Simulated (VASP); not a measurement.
# ErPd2 (I4/mmm) in VASP: runs at scaled volumes

Single points of ErPd2 at other volumes, in PBE.

Everything below comes from runs of VASP 6.6.1. Logs are shortened: lines on timing, memory, paths and dates and some standing lists are left out, and cuts for length are marked.

## Step 1: The undisturbed crystal

The structure is tetragonal, space group I4/mmm (No. 139). The conventional cell has a = 3.924 Å, b = 3.924 Å, c = 8.178 Å, α = 90.00°, β = 90.00°, γ = 90.00°. Er (site symmetry 4/mmm) is surrounded by 8 Pd at 2.83 Å. Pd (site symmetry -4m2) has 4 Pd at 2.77 Å and 4 Er at 2.83 Å as nearest neighbours.

The cell comes from a database or a generator and needn't be the stable form of this composition.

## Step 2: Equation of state, PBE, collinear spin, ferromagnetic start, 19.72 Å³/atom (volume scaled by 0.94)

INCAR

```
SYSTEM = ErPd2
PREC = Accurate
ENCUT = 520
EDIFF = 1E-7
ISMEAR = -1
SIGMA = 0.05
LREAL = .False.
LASPH = .True.
NELM = 100
ALGO = Normal
ISIF = 2
LWAVE = .False.
LCHARG = .False.
ISPIN = 2
MAGMOM = 3 0 0
LORBIT = 11
LMAXMIX = 6
GGA = PE
NBANDS = 32
```

KPOINTS

```
regular mesh
0
Gamma
  10 10 10
  0 0 0
```

POSCAR

```
ErPd2
1.0
   -1.9217169785      1.9217169785      4.0053534967
    1.9217169785     -1.9217169785      4.0053534967
    1.9217169785      1.9217169785     -4.0053534967
Er Pd
1 2
Direct
    0.0000000000      0.0000000000      0.0000000000
    0.2500000000      0.7500000000      0.5000000000
    0.7500000000      0.2500000000      0.5000000000
```

Potentials or basis: VASP PAW PBE potentials, release 64 (Er, Pd).

Command:

```
> cat potpaw_PBE.64/Er/POTCAR potpaw_PBE.64/Pd/POTCAR > POTCAR
> mpirun -np 1 vasp_std > vasp.out
```

OUTCAR:

```text
SYSTEM = ErPd2
   PREC = Accurate
   ENCUT = 520
   EDIFF = 1E-7
   ISMEAR = -1
   LREAL = .False.
   LASPH = .True.
   NELM = 100
   ISIF = 2
   ISPIN = 2
   LORBIT = 11
   GGA = PE

 Found    102 irreducible k-points:

 Following reciprocal coordinates:
            Coordinates               Weight
  0.000000  0.000000  0.000000      1.000000
  0.100000 -0.000000  0.000000      8.000000
  0.200000 -0.000000  0.000000      8.000000
  0.300000 -0.000000  0.000000      8.000000
  0.400000 -0.000000  0.000000      8.000000
  0.500000 -0.000000  0.000000      4.000000
   k-points           NKPTS =    102   k-points in BZ     NKDIM =    102   number of bands    NBANDS=     32
   number of dos      NEDOS =    301   number of ions     NIONS =      3
   total plane-waves  NPLWV =  46656
   dimension x,y,z NGX =    36 NGY =   36 NGZ =   36
   dimension x,y,z NGXF=    72 NGYF=   72 NGZF=   72
   ions per type =               1   2
   NGX,Y,Z   is equivalent  to a cutoff of  12.36, 12.36, 12.36 a.u.
   NGXF,Y,Z  is equivalent  to a cutoff of  24.73, 24.73, 24.73 a.u.
 SYSTEM =  ErPd2
   PREC   = accura    normal or accurate (medium, high low for compatibility)
   ISTART =      0    job   : 0-new  1-cont  2-samecut
   ICHARG =      2    charge: 1-file 2-atom 10-const
   ISPIN  =      2    spin polarized calculation?
   LNONCOLLINEAR =      F non collinear calculations
   LSORBIT =      F    spin-orbit coupling
   LASPH  =      T    aspherical Exc in radial PAW
   ENCUT  =  520.0 eV  38.22 Ry    6.18 a.u.   9.00  9.00  9.00*2*pi/ulx,y,z
   NELM   =    100;   NELMIN=  2; NELMDL= -5     # of ELM steps
   EDIFF  = 0.1E-06   stopping-criterion for ELM
   LREAL  =      F    real-space projection
   EDIFFG = 0.1E-05   stopping-criterion for IOM
   NSW    =      0    number of steps for IOM
   IBRION =     -1    ionic relax: 0-MD 1-quasi-New 2-CG
   NFREE  =      0    steps in history (QN), initial steepest desc. (CG)
   ISIF   =      2    stress and relaxation
   ISYM   =      2    0-nonsym 1-usesym 2-fastsym
   POTIM  = 0.5000    time-step for ionic-motion
   TEBEG  =    0.0;   TEEND  =   0.0 temperature during run
   PSTRESS=    0.0 pullay stress
   NELECT =      42.0000    total number of electrons
   NUPDOWN=      -1.0000    fix difference up-down
   EMIN   =  10.00;   EMAX   =-10.00  energy-range for DOS
   EFERMI =   0.00;   METHOD = LEGACY
   ISMEAR =    -1;   SIGMA  =   0.05  broadening in eV -4-tet -1-fermi 0-gaus
   EFERMI_NEDOS =   21; number of points for ismear=-14 and -15
   IALGO  =     38    algorithm
   IMIX   =      4    mixing-type and parameters
     AMIX     =   0.40;   BMIX     =  1.00
     AMIX_MAG =   1.60;   BMIX_MAG =  1.00
  volume/ion in A,a.u.               =      19.72       133.09
  Fermi-wavevector in a.u.,A,eV,Ry     =   1.460376  2.759711 29.017120  2.132698
  Thomas-Fermi vector in A             =   2.576833
   LORBIT       =     11    0 simple, 1 ext, 2 COOP (PROOUT), +10 PAW based schemes
   GGA     = PE    functional components
   LHFCALC =     F    Hartree Fock is set to
   AEXX    =    0.0000 exact exchange contribution
   IVDW    =     0    specifies the selected vdW correction
   LEPSILON=     F    determine dielectric tensor
   LRPA    =     F    only Hartree local field effects (RPA)
 spin polarized calculation
  energy-cutoff  :      520.00
  volume of cell :       59.17
 maximum number of plane-waves:      1606
   NGX = 17   NGY = 17   NGZ = 17

 number of electron      42.0000008 magnetization       2.7426458

 Free energy of the ion-electron system (eV)
  ---------------------------------------------------
  ext. energy  EPLUGINS =         0.00000000
  ---------------------------------------------------
  free energy    TOTEN  =       -16.94307955 eV

  energy without entropy =      -16.89256783  energy(sigma->0) =      -16.91782369

 E-fermi :   6.1232     XC(G=0): -11.6144

 val. band max:        6.1124802909   @ k =   0.3000  -0.0000   0.0000
 cond. band min:       6.1237154843   @ k =  -0.1000  -0.4000   0.1000
 fundamental gap:      0.0112351934
 Fermi energy:         6.1231932808

 spin component 1

 k-point     1 :       0.0000    0.0000    0.0000
  band No.  band energies     occupation
      1     -43.3403      1.00000
      2     -17.4183      1.00000
      3     -17.3555      1.00000
      4     -17.3555      1.00000
      5      -0.0988      1.00000
      6       1.4648      1.00000
[... 24 lines left out ...]
     31      17.2889      0.00000
     32      17.8838      0.00000

 k-point     2 :       0.1000   -0.0000    0.0000
  band No.  band energies     occupation
      1     -43.3397      1.00000
      2     -17.4194      1.00000
      3     -17.3691      1.00000
      4     -17.3537      1.00000
      5       0.0670      1.00000
      6       1.5338      1.00000
[... 24 lines left out ...]
     31      17.5348      0.00000
     32      17.6531      0.00000

 k-point     3 :       0.2000   -0.0000    0.0000
  band No.  band energies     occupation
      1     -43.3383      1.00000
      2     -17.4230      1.00000
      3     -17.4035      1.00000
      4     -17.3490      1.00000
      5       0.5387      1.00000
      6       1.7386      1.00000
[... 24 lines left out ...]
     31      17.5720      0.00000
     32      17.7553      0.00000

 k-point     4 :       0.3000   -0.0000    0.0000
  band No.  band energies     occupation
      1     -43.3365      1.00000
      2     -17.4500      1.00000
      3     -17.4230      1.00000
      4     -17.3432      1.00000
      5       1.2271      1.00000
      6       2.0351      1.00000
[... 24 lines left out ...]
     31      17.2507      0.00000
     32      17.7668      0.00000

 k-point     5 :       0.4000   -0.0000    0.0000
  band No.  band energies     occupation
      1     -43.3350      1.00000
      2     -17.4838      1.00000
      3     -17.4260      1.00000
      4     -17.3385      1.00000
      5       1.9155      1.00000
      6       2.3273      1.00000
[... 24 lines left out ...]
     31      16.9143      0.00000
     32      16.9369      0.00000

 k-point     6 :       0.5000   -0.0000    0.0000
  band No.  band energies     occupation
      1     -43.3344      1.00000
      2     -17.4968      1.00000
      3     -17.4270      1.00000
      4     -17.3367      1.00000
      5       2.1910      1.00000
      6       2.5189      1.00000
[... 24 lines left out ...]
     31      16.7641      0.00000
     32      16.8077      0.00000

 [... further k-points ...]

 spin component 2

 k-point     1 :       0.0000    0.0000    0.0000
  band No.  band energies     occupation
      1     -42.1689      1.00000
      2     -16.5885      1.00000
      3     -16.5524      1.00000
      4     -16.5524      1.00000
      5      -0.0375      1.00000
      6       1.4869      1.00000
[... 24 lines left out ...]
     31      17.4636      0.00000
     32      18.0205      0.00000

 k-point     2 :       0.1000   -0.0000    0.0000
  band No.  band energies     occupation
      1     -42.1683      1.00000
      2     -16.5898      1.00000
      3     -16.5674      1.00000
      4     -16.5504      1.00000
      5       0.1291      1.00000
      6       1.5569      1.00000
[... 24 lines left out ...]
     31      17.7401      0.00000
     32      17.8078      0.00000

 k-point     3 :       0.2000   -0.0000    0.0000
  band No.  band energies     occupation
      1     -42.1667      1.00000
      2     -16.6082      1.00000
      3     -16.5914      1.00000
      4     -16.5452      1.00000
      5       0.6020      1.00000
      6       1.7652      1.00000
[... 24 lines left out ...]
     31      17.8014      0.00000
     32      17.8696      0.00000

 k-point     4 :       0.3000   -0.0000    0.0000
  band No.  band energies     occupation
      1     -42.1647      1.00000
      2     -16.6558      1.00000
      3     -16.5953      1.00000
      4     -16.5387      1.00000
      5       1.2901      1.00000
      6       2.0934      1.00000
[... 24 lines left out ...]
     31      17.4289      0.00000
     32      17.9276      0.00000

 k-point     5 :       0.4000   -0.0000    0.0000
  band No.  band energies     occupation
      1     -42.1630      1.00000
      2     -16.6939      1.00000
      3     -16.5981      1.00000
      4     -16.5334      1.00000
      5       1.9747      1.00000
      6       2.4050      1.00000
[... 24 lines left out ...]
     31      17.0359      0.00000
     32      17.1247      0.00000

 k-point     6 :       0.5000   -0.0000    0.0000
  band No.  band energies     occupation
      1     -42.1624      1.00000
      2     -16.7083      1.00000
      3     -16.5991      1.00000
      4     -16.5314      1.00000
      5       2.2478      1.00000
      6       2.6153      1.00000
[... 24 lines left out ...]
     31      16.8587      0.00000
     32      17.0534      0.00000

 [... further k-points ...]
[... 5 lines left out ...]
  --------------------------------------------------------------------------------------
  -------------------------------------------------------------------------------------
  Total        3.9435274      3.9435274      5.5080747      0.0000000     -0.0000000      0.0000000
  in kB      106.7863516    106.7863516    149.1525574      0.0000000     -0.0000000      0.0000000
  external PRESSURE =     120.9084202 kB  Pullay stress =       0.0000000 kB

 VOLUME and BASIS-vectors are now :
 -----------------------------------------------------------------------------
  energy-cutoff  :      520.00
  volume of cell :       59.17
      direct lattice vectors                 reciprocal lattice vectors
    -1.921716978  1.921716978  4.005353497     0.000000000  0.260183995  0.124832927
     1.921716978 -1.921716978  4.005353497     0.260183995  0.000000000  0.124832927
     1.921716978  1.921716978 -4.005353497     0.260183995  0.260183995  0.000000000

 POSITION                                       TOTAL-FORCE (eV/Angst)
 -----------------------------------------------------------------------------------
      0.00000      0.00000      0.00000        -0.000000     -0.000000      0.000000
      1.92172      0.00000      2.00268        -0.000000     -0.000000     -0.000000
      0.00000      1.92172      2.00268         0.000000      0.000000     -0.000000
 -----------------------------------------------------------------------------------
    total drift:                               -0.000000      0.000000      0.000000

  FREE ENERGIE OF THE ION-ELECTRON SYSTEM (eV)
  ---------------------------------------------------
  free  energy   TOTEN  =       -16.9430795479 eV

  energy  without entropy=      -16.8925678334  energy(sigma->0) =      -16.91782369

 total charge

# of ion       s       p       d       f       tot
--------------------------------------------------
    1        2.130   5.806   0.513  11.258  19.708
    2        0.605   0.356   8.639   0.000   9.600
    3        0.605   0.356   8.639   0.000   9.600
--------------------------------------------------
tot          3.341   6.519  17.791  11.258  38.908

 magnetization (x)

# of ion       s       p       d       f       tot
--------------------------------------------------
    1        0.004  -0.019   0.025   2.603   2.613
    2        0.000   0.003   0.038   0.000   0.041
    3        0.000   0.003   0.038   0.000   0.041
--------------------------------------------------
tot          0.004  -0.013   0.100   2.603   2.695
```

Wall time 17 min (1 thread of AMD EPYC 9R45 (Zen 5), shared host); peak memory 0.45 GiB.

Results:

- Free energy: -16.9431 eV
- Pressure: 12.1 GPa
- Band gap on the k mesh: none (metal or under the smearing width)
- Net moment: 2.74 μB per cell
- Site moments: Er +2.61; Pd +0.04 μB
- Valence electrons inside the program's atomic spheres: Er 19.71; Pd 9.60

Caveat: the magnetic or orbital state may not be the lowest; spin-orbit coupling is left out, which moves the levels of the heavy elements; without U or exact exchange the f levels are misplaced, which can close gaps and shift moments and volumes.

## Step 3: Equation of state, PBE, collinear spin, ferromagnetic start, 20.14 Å³/atom (volume scaled by 0.96)

INCAR

```
PREC = Accurate
ENCUT = 520
EDIFF = 1E-7
ISMEAR = -1
SIGMA = 0.05
LREAL = False
LASPH = True
NELM = 100
ALGO = Normal
ISIF = 2
LWAVE = False
LCHARG = False
ISPIN = 2
MAGMOM = 3 0 0
LORBIT = 11
LMAXMIX = 6
GGA = PE
NBANDS = 32
```

KPOINTS

```
regular mesh
0
Gamma
  10 10 10
```

POSCAR

```
ErPd2
1.0
   -1.9352506425      1.9352506425      4.0335611408
    1.9352506425     -1.9352506425      4.0335611408
    1.9352506425      1.9352506425     -4.0335611408
Er Pd
1 2
Direct
    0.0000000000      0.0000000000      0.0000000000
    0.2500000000      0.7500000000      0.5000000000
    0.7500000000      0.2500000000      0.5000000000
```

Potentials or basis: VASP PAW PBE potentials, release 64 (Er, Pd).

Command:

```
> cat potpaw_PBE.64/Er/POTCAR potpaw_PBE.64/Pd/POTCAR > POTCAR
> mpirun -np 1 vasp_std > vasp.out
```

It took 18 min on 1 thread of AMD EPYC 9R45 (Zen 5), shared host; peak memory 0.46 GiB.

The run converged. Its results:

```
Free energy                                           : -16.8943 eV
Pressure                                              : 9.7 GPa
Band gap on the k mesh                                : none (metal or under the smearing width)
Net moment                                            : 2.65 μB per cell
Site moments                                          : Er +2.57; Pd +0.02 μB
Valence electrons inside the program's atomic spheres : Er 19.70; Pd 9.57
```

Caveat: the magnetic or orbital state may not be the lowest; spin-orbit coupling is left out, which moves the levels of the heavy elements; without U or exact exchange the f levels are misplaced, which can close gaps and shift moments and volumes.
